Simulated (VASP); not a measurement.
# ZnPt (P4/mmm) in VASP: further runs

Runs on ZnPt. Level: r2SCAN. Tasks: single point.

All numbers are computed with VASP 6.6.1; they aren't measurements. Logs are shortened: lines on timing, memory, paths and dates and some standing lists are left out, and cuts for length are marked.

### 1 The cell of the first run

Symmetry: P4/mmm, No. 123, tetragonal system. The conventional cell has a = 2.864 Å, b = 2.864 Å, c = 3.510 Å, α = 90.00°, β = 90.00°, γ = 90.00°. Within 3.6 Å of Zn (site symmetry 4/mmm) lie 8 Pt at 2.68 Å and 6 Zn at 2.86 to 3.51 Å. Pt (site symmetry 4/mmm) has 8 Zn at 2.68 Å and 6 Pt at 2.86 to 3.51 Å within 3.6 Å.

### 2 Single point, r2SCAN

The input, POSCAR:

```
ZnPt
1.0
    2.8640000000      0.0000000000      0.0000000000
    0.0000000000      2.8640000000      0.0000000000
    0.0000000000      0.0000000000      3.5100000000
Zn Pt
1 1
Direct
    0.5000000000      0.5000000000      0.5000000000
    0.0000000000      0.0000000000      0.0000000000
```

The input, INCAR.step1:

```
SYSTEM = ZnPt
  PREC = Accurate
  ENCUT = 520
  ISMEAR = 0
  SIGMA = 0.1
  LREAL = .FALSE.
  LASPH = .TRUE.
  NELM = 100
  NBANDS = 18
  GGA = PE
  ALGO = Normal
  EDIFF = 1E-4
  LWAVE = .TRUE.
  LCHARG = .FALSE.
```

The input, INCAR.step2:

```
SYSTEM = ZnPt
  PREC = Accurate
  ENCUT = 520
  EDIFF = 1E-6
  ISMEAR = 0
  SIGMA = 0.1
  LREAL = .FALSE.
  LASPH = .TRUE.
  NELM = 100
  ALGO = Normal
  ISIF = 2
  LWAVE = .FALSE.
  LCHARG = .TRUE.
  METAGGA = R2SCAN
  LMIXTAU = .TRUE.
  LELF = .TRUE.
  LVHAR = .TRUE.
  NBANDS = 18
  ISTART = 1
```

The input, KPOINTS:

```
Automatic mesh
0
G
  6 6 6
  0 0 0
```

Potentials or basis: VASP PAW PBE potentials, release 64 (Zn, Pt).

Command:

```console
$ cat potpaw_PBE.64/Zn/POTCAR potpaw_PBE.64/Pt/POTCAR > POTCAR
$ cp INCAR.step1 INCAR
$ mpirun -np 1 vasp_std > vasp.out
$ cp INCAR.step2 INCAR
$ mpirun -np 1 vasp_std > vasp.out
```

OUTCAR:

```text
SYSTEM = ZnPt
   PREC = Accurate
   ENCUT = 520
   EDIFF = 1E-6
   ISMEAR = 0
   LREAL = .FALSE.
   LASPH = .TRUE.
   NELM = 100
   ISIF = 2
   METAGGA = R2SCAN
   ISTART = 1

 ion  position               nearest neighbor table
   1  0.500  0.500  0.500-   2 2.68   2 2.68   2 2.68   2 2.68   2 2.68   2 2.68   2 2.68   2 2.68

   2  0.000  0.000  0.000-   1 2.68   1 2.68   1 2.68   1 2.68   1 2.68   1 2.68   1 2.68   1 2.68

  LATTYP: Found a simple tetragonal cell.
 ALAT       =     2.8640000000
 C/A-ratio  =     1.2255586592

  Lattice vectors:

 A1 = (   2.8640000000,   0.0000000000,   0.0000000000)
 A2 = (   0.0000000000,   2.8640000000,   0.0000000000)
 A3 = (   0.0000000000,   0.0000000000,   3.5100000000)

Analysis of symmetry for initial positions (statically):
=====================================================================
 Subroutine PRICEL returns:
 Original cell was already a primitive cell.

 Routine SETGRP: Setting up the symmetry group for a
 simple tetragonal supercell.

 Subroutine GETGRP returns: Found 16 space group operations
 (whereof 16 operations were pure point group operations)
 out of a pool of 16 trial point group operations.

The static configuration has the point symmetry D_4h.

Analysis of symmetry for dynamics (positions and initial velocities):
=====================================================================
 Subroutine PRICEL returns:
 Original cell was already a primitive cell.

 Routine SETGRP: Setting up the symmetry group for a
 simple tetragonal supercell.

 Subroutine GETGRP returns: Found 16 space group operations
 (whereof 16 operations were pure point group operations)
 out of a pool of 16 trial point group operations.

The dynamic configuration has the point symmetry D_4h.

 Subroutine INISYM returns: Found 16 space group operations
 (whereof 16 operations are pure point group operations),
 and found     1 'primitive' translations

----------------------------------------------------------------------------------------

                                     Primitive cell

  volume of cell :      28.7908

  direct lattice vectors                    reciprocal lattice vectors
     2.864000000  0.000000000  0.000000000     0.349162011  0.000000000  0.000000000
     0.000000000  2.864000000  0.000000000     0.000000000  0.349162011  0.000000000
     0.000000000  0.000000000  3.510000000     0.000000000  0.000000000  0.284900285

  length of vectors
     2.864000000  2.864000000  3.510000000     0.349162011  0.349162011  0.284900285

  position of ions in fractional coordinates (direct lattice)
     0.500000000  0.500000000  0.500000000
     0.000000000  0.000000000  0.000000000
[... 79 lines left out ...]
   EDIFFG = 0.1E-04   stopping-criterion for IOM
   NSW    =      0    number of steps for IOM
   IBRION =     -1    ionic relax: 0-MD 1-quasi-New 2-CG
   NFREE  =      0    steps in history (QN), initial steepest desc. (CG)
   ISIF   =      2    stress and relaxation
   ISYM   =      2    0-nonsym 1-usesym 2-fastsym
   POTIM  = 0.5000    time-step for ionic-motion
   TEBEG  =    0.0;   TEEND  =   0.0 temperature during run
   PSTRESS=    0.0 pullay stress
   NELECT =      22.0000    total number of electrons
   NUPDOWN=      -1.0000    fix difference up-down
   EMIN   =  10.00;   EMAX   =-10.00  energy-range for DOS
   EFERMI =   0.00;   METHOD = LEGACY
   ISMEAR =     0;   SIGMA  =   0.10  broadening in eV -4-tet -1-fermi 0-gaus
   EFERMI_NEDOS =   21; number of points for ismear=-14 and -15
   IALGO  =     38    algorithm
   IMIX   =      4    mixing-type and parameters
     AMIX     =   0.40;   BMIX     =  1.00
     AMIX_MAG =   1.60;   BMIX_MAG =  1.00
  volume/ion in A,a.u.               =      14.40        97.14
  Fermi-wavevector in a.u.,A,eV,Ry     =   1.496688  2.828331 30.478080  2.240076
  Thomas-Fermi vector in A             =   2.608673
   LORBIT       =      0    0 simple, 1 ext, 2 COOP (PROOUT), +10 PAW based schemes
   METAGGA = R2SCAN    functional components
   LHFCALC =     F    Hartree Fock is set to
   AEXX    =    0.0000 exact exchange contribution
   IVDW    =     0    specifies the selected vdW correction
   LEPSILON=     F    determine dielectric tensor
   LRPA    =     F    only Hartree local field effects (RPA)
 non-spin polarized calculation
 Gauss-broadening in eV      SIGMA  =   0.10
  energy-cutoff  :      520.00
  volume of cell :       28.79
 maximum number of plane-waves:       794
 NGX is ok and might be reduce to    24
   NGX = 11   NGY = 11   NGZ = 13

 number of electron      22.0000007 magnetization

 Free energy of the ion-electron system (eV)
  ---------------------------------------------------
  ext. energy  EPLUGINS =         0.00000000
  ---------------------------------------------------
  free energy    TOTEN  =       -61.65104245 eV

  energy without entropy =      -61.64656386  energy(sigma->0) =      -61.64880316

 E-fermi :   7.3785     XC(G=0): -13.9508

 val. band max:        7.2752042272   @ k =   0.5000   0.1667   0.3333
 cond. band min:       7.3850494621   @ k =   0.5000   0.5000   0.0000
 fundamental gap:      0.1098452349
 Fermi energy:         7.3785310264

 k-point     1 :       0.0000    0.0000    0.0000
  band No.  band energies     occupation
      1      -3.5040      2.00000
      2      -0.7856      2.00000
      3      -0.7490      2.00000
      4       0.0185      2.00000
      5       0.0185      2.00000
      6       0.2452      2.00000
[... 481 lines left out ...]
      5       0.1295      2.00000
      6       1.5648      2.00000
[... 10 lines left out ...]
     17      24.0972      0.00000
     18      25.2471      0.00000

 [... further k-points ...]

------------------------ aborting loop because EDIFF is reached ----------------------------------------

  FORCE on cell =-STRESS in cart. coord.  units (eV):
  Direction    XX          YY          ZZ          XY          YZ          ZX
  --------------------------------------------------------------------------------------
  -------------------------------------------------------------------------------------
  Total       -0.5498661     -0.5498661     -0.2418837      0.0000000      0.0000000      0.0000000
  in kB      -30.5995063    -30.5995063    -13.4605890      0.0000000      0.0000000      0.0000000
  external PRESSURE =     -24.8865339 kB  Pullay stress =       0.0000000 kB

 VOLUME and BASIS-vectors are now :
 -----------------------------------------------------------------------------
  energy-cutoff  :      520.00
  volume of cell :       28.79
      direct lattice vectors                 reciprocal lattice vectors
     2.864000000  0.000000000  0.000000000     0.349162011  0.000000000  0.000000000
     0.000000000  2.864000000  0.000000000     0.000000000  0.349162011  0.000000000
     0.000000000  0.000000000  3.510000000     0.000000000  0.000000000  0.284900285

 POSITION                                       TOTAL-FORCE (eV/Angst)
 -----------------------------------------------------------------------------------
      1.43200      1.43200      1.75500         0.000000      0.000000      0.000000
      0.00000      0.00000      0.00000         0.000000      0.000000      0.000000
 -----------------------------------------------------------------------------------
    total drift:                                0.000000      0.000000     -0.000000

  FREE ENERGIE OF THE ION-ELECTRON SYSTEM (eV)
  ---------------------------------------------------
  free  energy   TOTEN  =       -61.6510424494 eV

  energy  without entropy=      -61.6465638607  energy(sigma->0) =      -61.64880316
```

OUTCAR.step1:

```text
SYSTEM = ZnPt
   PREC = Accurate
   ENCUT = 520
   ISMEAR = 0
   LREAL = .FALSE.
   LASPH = .TRUE.
[... 728 lines left out ...]
      1.43200      1.43200      1.75500         0.000000      0.000000      0.000000
      0.00000      0.00000      0.00000         0.000000      0.000000      0.000000
 -----------------------------------------------------------------------------------
    total drift:                                0.000000      0.000000     -0.000000

  FREE ENERGIE OF THE ION-ELECTRON SYSTEM (eV)
  ---------------------------------------------------
  free  energy   TOTEN  =        -8.3106825425 eV

  energy  without entropy=       -8.3061463510  energy(sigma->0) =       -8.30841445
```

OSZICAR.step1:

```text
N       E                     dE             d eps       ncg     rms          rms(c)
DAV:   1     0.117980769493E+03    0.11798E+03   -0.11072E+04  1512   0.163E+03
DAV:   2    -0.340415588016E+01   -0.12138E+03   -0.11503E+03  1468   0.301E+02
DAV:   3    -0.863962072866E+01   -0.52355E+01   -0.51878E+01  1596   0.648E+01
DAV:   4    -0.868769638802E+01   -0.48076E-01   -0.48059E-01  1622   0.543E+00
DAV:   5    -0.868832206895E+01   -0.62568E-03   -0.62566E-03  1550   0.668E-01    0.979E+00
DAV:   6    -0.835421257435E+01    0.33411E+00   -0.78901E-01  1632   0.152E+01    0.528E+00
DAV:   7    -0.831884284429E+01    0.35370E-01   -0.35283E-02  2028   0.340E+00    0.234E+00
DAV:   8    -0.831100280070E+01    0.78400E-02   -0.15328E-02  1614   0.157E+00    0.254E-01
DAV:   9    -0.831068490645E+01    0.31789E-03   -0.96452E-04  1840   0.820E-01    0.924E-02
DAV:  10    -0.831068254246E+01    0.23640E-05   -0.14455E-04  1218   0.977E-02
   1 F= -.83106825E+01 E0= -.83084144E+01  d E =-.453619E-02
```

It took 47 s on 1 thread of Intel Xeon Platinum 8259CL at 2.50GHz (Skylake/Cascade Lake), shared host; peak memory 0.16 GiB.

What came out:

```yaml
Free_energy: -61.6510 eV
Pressure: -2.5 GPa
Band_gap_on_the_k_mesh: zero (bands 11 and 12 overlap by 4.89 eV)
```

Levels at points of the mesh, in eV from the Fermi level:
| k point | band 9 | band 10 | band 11 | band 12 | band 13 | band 14 |
| --- | --- | --- | --- | --- | --- | --- |
| (0.00, 0.00, 0.00) | -1.81 | -1.81 | -1.27 | 2.46 | 8.74 | 8.74 |
| (0.50, 0.00, 0.00) | -4.35 | -3.01 | -1.90 | 1.05 | 9.44 | 9.88 |
| (0.50, 0.50, 0.00) | -2.92 | -0.51 | -0.51 | 0.01 | 5.14 | 5.85 |
| (0.00, 0.00, 0.50) | -2.71 | -2.71 | -2.20 | -1.34 | 12.64 | 14.35 |
| (0.50, 0.00, 0.50) | -2.01 | -1.89 | -1.49 | -1.44 | 3.03 | 4.36 |
| (0.50, 0.50, 0.50) | -1.56 | 0.02 | 3.05 | 5.10 | 5.10 | 5.57 |

Caveat: the k points lie up to 0.37 Å⁻¹ apart, too coarse for converged energies and pressures of a metal; the PAW data sets were made with another functional, which shifts forces and pressure a little; spin-orbit coupling is left out, which moves the levels of the heavy elements.

### 3 Single point, r2SCAN (14.57 Å³/atom)

This run uses another cell than the first one, of 14.57 Å³/atom.

The input, POSCAR:

```
ZnPt
1.0
    2.8798899128      0.0000000000      0.0000000000
    0.0000000000      2.8798899128      0.0000000000
    0.0000000000      0.0000000000      3.5131589679
Zn Pt
1 1
Direct
    0.5000000000      0.5000000000      0.5000000000
    0.0000000000      0.0000000000      0.0000000000
```

The input, INCAR.step1:

```
ALGO = Normal ; EDIFF = 1E-4
ENCUT = 520 ; GGA = PE
ISMEAR = 0 ; LASPH = True
LCHARG = False ; LREAL = False
LWAVE = True ; NBANDS = 18
NELM = 100 ; PREC = Accurate
SIGMA = 0.1
```

The input, INCAR.step2:

```
ALGO = Normal ; EDIFF = 1E-6
ENCUT = 520 ; ISIF = 2
ISMEAR = 0 ; ISTART = 1
LASPH = True ; LCHARG = True
LELF = True ; LMIXTAU = True
LREAL = False ; LVHAR = True
LWAVE = False ; METAGGA = R2SCAN
NBANDS = 18 ; NELM = 100
PREC = Accurate ; SIGMA = 0.1
```

The input, KPOINTS:

```
k-points
0
Gamma
  14 14 12
```

Potentials or basis: VASP PAW PBE potentials, release 64 (Zn, Pt).

Command:

```console
$ cat potpaw_PBE.64/Zn/POTCAR potpaw_PBE.64/Pt/POTCAR > POTCAR
$ cp INCAR.step1 INCAR
$ mpirun -np 1 vasp_std > vasp.out
$ cp INCAR.step2 INCAR
$ mpirun -np 1 vasp_std > vasp.out
```

Run time: 3.7 min. Hardware: 1 thread of Intel Xeon Platinum 8259CL at 2.50GHz (Skylake/Cascade Lake), shared host; peak memory 0.26 GiB.

The run converged. Its results:

```
Free energy            : -61.6462 eV
Pressure               : -4.6 GPa
Band gap on the k mesh : zero (bands 11 and 12 overlap by 5.16 eV)
```

Stress tensor (GPa, compression positive):
```
-4.77  0.00  0.00
 0.00 -4.77  0.00
 0.00  0.00 -4.35
```

Levels at points of the mesh, in eV from the Fermi level:
```
           k point  band 9  band 10  band 11  band 12  band 13  band 14
(0.00, 0.00, 0.00)   -1.62    -1.62    -1.08     2.69     8.80     8.80
(0.50, 0.00, 0.00)   -4.18    -2.78    -1.70     1.18     9.62    10.03
(0.50, 0.50, 0.00)   -2.71    -0.34    -0.34     0.17     5.18     5.90
(0.00, 0.00, 0.50)   -2.51    -2.51    -1.97    -1.14    12.72    14.35
(0.50, 0.00, 0.50)   -1.80    -1.70    -1.29    -1.23     3.13     4.46
(0.50, 0.50, 0.50)   -1.36     0.18     3.14     5.24     5.24     5.69
```

Caveat: the cell stands under tension; the PAW data sets were made with another functional, which shifts forces and pressure a little; spin-orbit coupling is left out, which moves the levels of the heavy elements.

### 4 Single point, r2SCAN (14.99 Å³/atom)

This run uses another cell than the first one, of 14.99 Å³/atom.

The input, POSCAR:

```
ZnPt
1.0
    2.9011625667      0.0000000000      0.0000000000
    0.0000000000      2.9011625667      0.0000000000
    0.0000000000      0.0000000000      3.5626576007
Zn Pt
1 1
Direct
    0.5000000000      0.5000000000      0.5000000000
    0.0000000000      0.0000000000      0.0000000000
```

The input, INCAR.step1:

```
SYSTEM = ZnPt
ALGO = Normal
EDIFF = 1E-4
ENCUT = 520
GGA = PE
ISMEAR = 0
LASPH = .True.
LCHARG = .False.
LREAL = .False.
LWAVE = .True.
NBANDS = 18
NELM = 80
PREC = Accurate
SIGMA = 0.1
```

The input, INCAR.step2:

```
SYSTEM = ZnPt
ALGO = Normal
EDIFF = 1E-7
ENCUT = 520
ISIF = 2
ISMEAR = 0
ISTART = 1
LASPH = .True.
LCHARG = .False.
LMIXTAU = .True.
LREAL = .False.
LWAVE = .False.
METAGGA = R2SCAN
NBANDS = 18
NELM = 80
PREC = Accurate
SIGMA = 0.1
```

The input, KPOINTS:

```
k-points
0
Gamma
  14 14 12
  0 0 0
```

Potentials or basis: VASP PAW PBE potentials, release 64 (Zn, Pt).

Command:

```console
$ cat potpaw_PBE.64/Zn/POTCAR potpaw_PBE.64/Pt/POTCAR > POTCAR
$ cp INCAR.step1 INCAR
$ mpirun -np 1 vasp_std > vasp.out
$ cp INCAR.step2 INCAR
$ mpirun -np 1 vasp_std > vasp.out
```

OUTCAR:

```text
SYSTEM = ZnPt
   EDIFF = 1E-7
   ENCUT = 520
   ISIF = 2
   ISMEAR = 0
   ISTART = 1
   LASPH = .True.
   LREAL = .False.
   METAGGA = R2SCAN
   NELM = 80
   PREC = Accurate

 ion  position               nearest neighbor table
   1  0.500  0.500  0.500-   2 2.72   2 2.72   2 2.72   2 2.72   2 2.72   2 2.72   2 2.72   2 2.72

   2  0.000  0.000  0.000-   1 2.72   1 2.72   1 2.72   1 2.72   1 2.72   1 2.72   1 2.72   1 2.72

  LATTYP: Found a simple tetragonal cell.
 ALAT       =     2.9011625667
 C/A-ratio  =     1.2280103299
[... 696 lines left out ...]

  FORCE on cell =-STRESS in cart. coord.  units (eV):
  Direction    XX          YY          ZZ          XY          YZ          ZX
  --------------------------------------------------------------------------------------
  -------------------------------------------------------------------------------------
  Total       -1.7434149     -1.7434149     -1.6974827      0.0000000      0.0000000      0.0000000
  in kB      -93.1521986    -93.1521986    -90.6980010      0.0000000      0.0000000      0.0000000
  external PRESSURE =     -92.3341328 kB  Pullay stress =       0.0000000 kB

 VOLUME and BASIS-vectors are now :
 -----------------------------------------------------------------------------
  energy-cutoff  :      520.00
  volume of cell :       29.99
      direct lattice vectors                 reciprocal lattice vectors
     2.901162567  0.000000000  0.000000000     0.344689405  0.000000000  0.000000000
     0.000000000  2.901162567  0.000000000     0.000000000  0.344689405  0.000000000
     0.000000000  0.000000000  3.562657601     0.000000000  0.000000000  0.280689337

 POSITION                                       TOTAL-FORCE (eV/Angst)
 -----------------------------------------------------------------------------------
      1.45058      1.45058      1.78133         0.000000      0.000000      0.000000
      0.00000      0.00000      0.00000         0.000000      0.000000      0.000000
 -----------------------------------------------------------------------------------
    total drift:                                0.000000      0.000000     -0.000000

  FREE ENERGIE OF THE ION-ELECTRON SYSTEM (eV)
  ---------------------------------------------------
  free  energy   TOTEN  =       -61.6089691291 eV

  energy  without entropy=      -61.6068157621  energy(sigma->0) =      -61.60789245
```

OSZICAR.step1:

```text
N       E                     dE             d eps       ncg     rms          rms(c)
DAV:   1     0.122748083454E+03    0.12275E+03   -0.11103E+04  9284   0.162E+03
DAV:   2    -0.288400021930E+01   -0.12563E+03   -0.11872E+03  9238   0.306E+02
DAV:   3    -0.860729395801E+01   -0.57233E+01   -0.56631E+01 10124   0.681E+01
DAV:   4    -0.866224806829E+01   -0.54954E-01   -0.54931E-01 10040   0.589E+00
DAV:   5    -0.866293554310E+01   -0.68747E-03   -0.68746E-03  9894   0.717E-01    0.870E+00
DAV:   6    -0.834936180948E+01    0.31357E+00   -0.80836E-01 10164   0.158E+01    0.476E+00
DAV:   7    -0.831580010106E+01    0.33562E-01   -0.37837E-02 12432   0.281E+00    0.217E+00
DAV:   8    -0.830793306321E+01    0.78670E-02   -0.12967E-02  9958   0.118E+00    0.207E-01
DAV:   9    -0.830783171655E+01    0.10135E-03   -0.46732E-04 10384   0.518E-01    0.972E-02
DAV:  10    -0.830782836662E+01    0.33499E-05   -0.12514E-04  7038   0.898E-02
   1 F= -.83078284E+01 E0= -.83067646E+01  d E =-.212753E-02
```

It took 5 min on 1 thread of Intel Xeon Platinum 8259CL at 2.50GHz (Skylake/Cascade Lake), shared host; peak memory 0.27 GiB.

What came out:

```yaml
Free_energy: -61.6090 eV
Pressure: -9.2 GPa
Band_gap_on_the_k_mesh: zero (bands 11 and 12 overlap by 4.98 eV)
```

Stress tensor (GPa, compression positive):
```
-9.32  0.00  0.00
 0.00 -9.32  0.00
 0.00  0.00 -9.07
```

Caveat: the cell stands under tension; the PAW data sets were made with another functional, which shifts forces and pressure a little; spin-orbit coupling is left out, which moves the levels of the heavy elements.

### 5 Overview

| cell | k mesh | gap on the mesh (eV) | pressure (GPa) |
| --- | --- | --- | --- |
| a = 2.864, b = 2.864, c = 3.510 Å, 2 atoms | 6 × 6 × 6 | none | -2.5 |
| a = 2.880, b = 2.880, c = 3.513 Å, 2 atoms | 14 × 14 × 12 | none | -4.6 |
| a = 2.901, b = 2.901, c = 3.563 Å, 2 atoms | 14 × 14 × 12 | none | -9.2 |

Alike in all rows: task single point; level r2SCAN; potentials or basis VASP PAW PBE potentials, release 64 (Zn, Pt); no spin polarisation; cutoff (eV) 520; smearing gaussian 0.1 eV.

Caveats: some runs use coarse meshes; the PAW data sets were made with another functional, which shifts forces and pressure a little; spin-orbit coupling is left out, which moves the levels of the heavy elements; the cell stands under tension (at least some runs).

Absolute energies hang on the potentials; compare differences alone.
